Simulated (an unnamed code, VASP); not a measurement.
# CsAu in two plane-wave programs, part 2 of 2

One calculation is typed for both programs; each brings its own data sets and cutoff. How far apart do they land? The cell is taken from a series of VASP runs on this material, whose earlier steps may have relaxed, scaled or displaced it; both programs get it as it stands.

VASP 6.6.1 and the unnamed code.

So far: Set-up; VASP: relaxation of cell and atoms, r2SCAN with rVV10.

## Step 3: unnamed code: relaxation of cell and atoms, r2SCAN with rVV10

Level of this step: the unnamed code beside VASP: Kohn-Sham DFT, plane waves, r2SCAN with rVV10 (unnamed code).

The unnamed code runs on its default PAW (the set named soft_2) files.

The same cell, functional, mesh and smearing now go to the unnamed code, which takes its cutoff from its data sets.

input.yaml

```yaml
crystal:
  lattice:
    - [4.2052538032, 0.0, 0.0]
    - [0.0, 4.2052538032, 0.0]
    - [0.0, 0.0, 4.2052538032]
  atoms:
    - { symbol: Au, position: [0.0, 0.0, 0.0] }
    - { symbol: Cs, position: [0.5, 0.5, 0.5] }
hamiltonian:
  xc: r2scan
  pseudopotentials: { kind: paw }
  dispersion: rvv10
kpoints:
  mp_grid: { grid: [10, 10, 10] }
scf:
  occupations: { method: methfessel_paxton, width: 0.15 }
relax:
  f_tol: 0.01
  max_steps: 60
  cell: { stress_tol: 0.05 }
output:
  forces: true
  stress: true
```

Started as:

```console
dft run input.yaml --threads 4 --pin off --max-ram 9216MiB --backend cpu --events-out ev --progress --plain --runs-dir out
```

Numbers of over 12 decimals in the logs are rounded to 6 here.

Log:

```text
Engine: dft, aarch64-unknown-linux-gnu
Pseudopotentials: kind: paw
Pseudopotential: Au, paw, valence charge 19, recommended cutoff 500 eV (meta_gga), Au.paw
Pseudopotential: Cs, paw, valence charge 9, recommended cutoff 500 eV (meta_gga), Cs.paw
Functional definition: r2SCAN+rVV10
  parameter k0 = 0.174
  parameter k1 = 0.065
  parameter a1 = 4.9479
  exchange = r2scan_x(k0 = k0, k1 = k1, a1 = a1)
  correlation = r2scan_c + rvv10(11.95, 0.0093)
Crystal: 2 atoms, lattice volume = 74.366 Å³
Basis set: ecut = 500 eV, 1863 PW (Γ), exchange–correlation on 144×144×144 points (64 copies of the dense FFT grid, shifted against one another)
Bands: 18, of which v1, the nominal top of the filled ones, is band 14 counted from 1 (13 counted from 0)
Symmetry: 48 space group operations
Space group: Pm-3m (ITA 221), of the structure as read, at distance tolerance 4.2e-5 Å
k-points: 56 of 1000
Non-local potential: Au, projectors of the file, l = 0: 3, l = 1: 2, l = 2: 2, l = 3: 1
Non-local potential: Cs, projectors of the file, l = 0: 3, l = 1: 2, l = 2: 2, l = 3: 2
PAW form: soft (Blöchl's): semilocal exchange-correlation on the pseudo side does not see the compensation charge
rVV10 density: all electrons in the spheres
PAW frozen core: Au, regenerated for the run's functional (the file was generated under x = pbe(κ = 0.804, μ = 0.219515), c = pbe(β = 0.066725))
PAW frozen core: Cs, regenerated for the run's functional (the file was generated under x = pbe(κ = 0.804, μ = 0.219515), c = pbe(β = 0.066725))
PAW one-centre angular grid: Au, 590 points (default); XC on 160 Gauss nodes
PAW one-centre angular grid: Cs, 302 points (default); XC on 160 Gauss nodes
Initial density: superposition of atomic densities (neutral atoms: chi_scale 0, normalization atom), corrected by the library's trained network
Initial wavefunctions: pseudopotential atomic-orbital guess
Functional: x = r2scan, c = r2scan + rvv10(b = 11.95, C = 0.0093); τ floored in thin density (d = 2e-4 eV/Å³)
SCF iter   1: F=—  HF=-18844.721768 eV  |F-HF|=—  |Δ(HF+E_count)|=         —  Δρ=7.34e-3  dr2=6.51e-2  dr2_τ=2.35e-2  ethr=1.77e-3  ⟨swp⟩=5.6  Hψ=5010  notcnv=0
preconditioner: auto → Resta (q_TF=auto, 2.318 Å⁻¹)  ε∞=5.2  [insulator: Δε(μ)=1.291 eV  Ē_g=8.876 eV  σ=0.150 eV  W_gap=1.00  n_scr=18 (ndim 8)  ℏωp=18.3 eV  f_vac=0.000  D(μ)=-0.00/eV (n_scr^D=0)  ε∞_Penn≈5.2]
SCF iter   2: F=—  HF=-18844.762216 eV  |F-HF|=—  |Δ(HF+E_count)|=   4.04e-2  S|Δr|=    0.00e0  Δρ=2.40e-3  dr2=5.65e-3  dr2_τ=2.11e-3  ethr=2.32e-4  ⟨swp⟩=2.1  Hψ=1999  notcnv=0
SCF iter   3: F=—  HF=-18844.762992 eV  |F-HF|=—  |Δ(HF+E_count)|=   7.76e-4  S|Δr|=    0.00e0  Δρ=1.04e-3  dr2=1.08e-3  dr2_τ=1.17e-4  ethr=2.02e-5  ⟨swp⟩=2.3  Hψ=1466  notcnv=0
SCF iter   4: F=—  HF=-18844.763030 eV  |F-HF|=—  |Δ(HF+E_count)|=   3.82e-5  S|Δr|=    0.00e0  Δρ=2.20e-4  dr2=4.83e-5  dr2_τ=2.82e-6  ethr=3.87e-6  ⟨swp⟩=2.1  Hψ=1561  notcnv=0
SCF iter   5: F=—  HF=-18844.763035 eV  |F-HF|=—  |Δ(HF+E_count)|=   4.54e-6  S|Δr|=    0.00e0  Δρ=5.81e-5  dr2=2.45e-6  dr2_τ=1.46e-7  ethr=1.72e-7  ⟨swp⟩=2.0  Hψ=1582  notcnv=0
SCF iter   6: F=-18844.763037 eV  HF=-18844.763036 eV  |F-HF|=6.56e-8  |Δ(HF+E_count)|=   1.66e-6  S|Δr|=    0.00e0  Δρ=9.50e-6  dr2=6.66e-8  dr2_τ=7.26e-9  ethr=3.57e-10  ⟨swp⟩=3.8  Hψ=4542  notcnv=0
SCF 1 converged in 6 iterations: F = -18844.763037 eV  dr2 = 6.66e-8
  greatest PAW one-centre occupation: 1.002 electrons in one spin orbital (limit 2), on the Au atom at site 0 (counted from 0), in its partial waves of l = 0
relax step   1: F+E_penalty+E_count = -18844.76303655 eV  Δ(F+E_penalty+E_count) = +0.000e0 eV  max|allowed force component| = 1.742e-30 eV/Å  Δτ_max = 0.0000 Å  P = -0.181 GPa  Ω = 74.366 Å³  (6 SCF iters, dr2 threshold 1.00e-7 eV, accepted)
[...]
relax step   2: F+E_penalty+E_count = -18844.76339568 eV  Δ(F+E_penalty+E_count) = -3.591e-4 eV  max|allowed force component| = 8.546e-31 eV/Å  Δτ_max = 0.0000 Å  P = -0.103 GPa  Ω = 74.017 Å³  energy of the carried Pulay correction = +4.842e-5 eV  (5 SCF iters, dr2 threshold 8.19e-8 eV, accepted)
[...]
relax step   3: F+E_penalty+E_count = -18844.76360546 eV  Δ(F+E_penalty+E_count) = -2.098e-4 eV  max|allowed force component| = 5.588e-31 eV/Å  Δτ_max = 0.0000 Å  P = +0.002 GPa  Ω = 73.557 Å³  energy of the carried Pulay correction = +1.125e-4 eV  (5 SCF iters, dr2 threshold 2.67e-8 eV, accepted)
[...]
relax step   4: F+E_penalty+E_count = -18844.76349503 eV  Δ(F+E_penalty+E_count) = +1.104e-4 eV  max|allowed force component| = 2.630e-31 eV/Å  Δτ_max = 0.0000 Å  P = +0.001 GPa  Ω = 73.557 Å³  stress off target by 5.61e-4 GPa  SCF on the basis re-selected at this cell (its energy is not comparable with the rows above)  (5 SCF iters)
basis re-selected at this cell: Δ(F+E_penalty+E_count) = +1.104e-4 eV, ΔP = -0.002 GPa vs the last step (what re-selecting the basis moved, of the pressure what is left beyond the Pulay correction that the steps carried, after the strain that the cell walked since its last selection, with what the two solves' SCF thresholds leave and, on support functions, any second-order correction that the steps lacked; it is no m [...]
SCF converged after 5 iterations
Stability not checked: this state was not tested for a lower state beside it, because cold or Methfessel-Paxton smearing, or corrected tetrahedra, fill the levels in a way that the test cannot read (fill_not_monotonic; see scf.lower_state_search)
Free energy (F): -18844.763495 eV
Harris-Foulkes:  -18844.763495 eV  (|F-HF|=7.28e-12)
Internal energy: -18844.763495 eV  (E = F + TS)
E sigma→0 (E₀):  -18844.763495 eV
Fermi energy:    8.090874 eV
Step filling:    the computed levels leave a gap of 1.1888 eV = 7.9 smearing widths at the electron count; against every level under it full and every level over it empty, smearing changes F+E_penalty+E_count by +2.08e-8 meV and its σ→0 estimate by -1.47e-7 meV
--- Per-component energies (eV) ---
  E_band       = -464.118458
  E_kinetic    = 752.150071
  E_local      = -3240.960280  (includes V_loc(G=0)·N_el)
  E_nonlocal   = 103.530439
  E_hartree    = 1368.061238
  E_xc         = -376.163933
  E_vxc        = -446.452614  (∫ρ·V_xc dr)
  E_paw        = -14825.002876  (= ΣΔE_a)
  E_vpaw       = -397.189825  (= ΣTr[D̂ρ^β])
  E_aug_tail   = 0.000527  (compensation charges beyond the density's cutoff)
  E_vtau       = 28.680686  (kinetic-family band-sum trace: ∫τ·v_τ [+ j·A + Jᵃ·Aᵃ] dr)
  E_ewald      = -2626.252235
  E_core_change = -0.126444  (= ΣΔE_core)
  E_smearing   = 0.000000  (= −TS)
  E_closure    = -0.000000  (closes the sum)
  Σ components = -18844.763495   (vs F -18844.763495, Δ=0.00e0)
--- Forces (eV/Å), atoms counted from 1 ---
  atom   1  Au    -0.00000000     0.00000000    -0.00000000
  atom   2  Cs    -0.00000000     0.00000000     0.00000000
  max |Σ_I F_I| component: 3.29e-31 eV/Å
--- Stress (GPa, compression-positive) ---
        0.000561      -0.000000       0.000000
       -0.000000       0.000561      -0.000000
        0.000000      -0.000000       0.000561
  P = ⅓ Tr σ = 0.0006 GPa (0.006 kbar)
--- Relaxed structure (3 steps of the walk, 3 accepted, 1 SCFs on fresh bases) ---
  F+E_penalty+E_count = -18844.76349503 eV   max|allowed force component| = 2.630e-31 eV/Å   (the final SCF, on the basis selected at the relaxed cell)
  cell:  # Å, volume = 73.5567 Å³
    - [4.189937, 0, 0]
    - [0, 4.189937, 0]
    - [0, 0, 4.189937]
  atoms:
    - { symbol: Au, position: [0, 0, 0] }
    - { symbol: Cs, position: [0.5, 0.5, 0.5] }
```

Run time: 12 s. Hardware: 4 threads of Arm Neoverse V1, shared host; peak memory 0.66 GiB; 47 s of CPU time.

## Step 4: Differences

Known differences besides the potentials themselves: VASP keeps PBE cores, the unnamed code makes them for the functional; both relaxations stop at a tolerance, which leaves soft axes loose, and VASP keeps its plane-wave basis; the data sets hold 28 valence electrons in the unnamed code (default PAW (the set named soft_2) files) and 20 in VASP; the cutoff is 500 eV in the unnamed code and 450 eV in VASP; the unnamed code adds a Pulay correction to the stress that steers its cell, VASP none. Total energies have different zeros and are not compared.

The two programs side by side:

```
                                         quantity  unnamed  VASP  difference
                                      volume (Å³)   73.56  74.50     -1.26 %
edge a after relaxation, in the typed setting (Å)   4.190  4.208     -0.42 %
```

The walks stopped with 0.00 GPa left in the unnamed code and -0.02 GPa in VASP; each walk ends within a tolerance, so the volume difference is uncertain by about these residues over the bulk modulus, most in soft cells.

A further unnamed-code single point at VASP's end cell gives -0.21 GPa where VASP has -0.02 GPa.

## Step 5: Summary of results

```
difference in volume (relaxation of cell and atoms, r2SCAN with rVV10) : -1.3 %
```

**Reading.** The difference in volume is -1.3 % (relaxation of cell and atoms, r2SCAN with rVV10), beyond the 1.2 % picked in this series as the mark of a large difference, as far as the stopping tolerances let one tell. A pressure difference of -0.19 GPa at VASP's end cell goes with -1.3 % of volume, which implies a bulk modulus near 17 GPa: the cell is soft, so a small pressure moves it far. How closely two codes agree says nothing of how well the functional describes the real material.

[Lines on the potential files, build, host, timing and source positions are cut from VASP's logs without a mark.]

[Logs are printed without paths, hosts, clocks, repeated set-up lines and the standing remarks that a program may print on its own settings, such as how far it seeks lower states.]

[Hosts, paths, dates, database ids (printed as entryN), source tags and the programs' standing remarks are cut or masked in the printed files.]
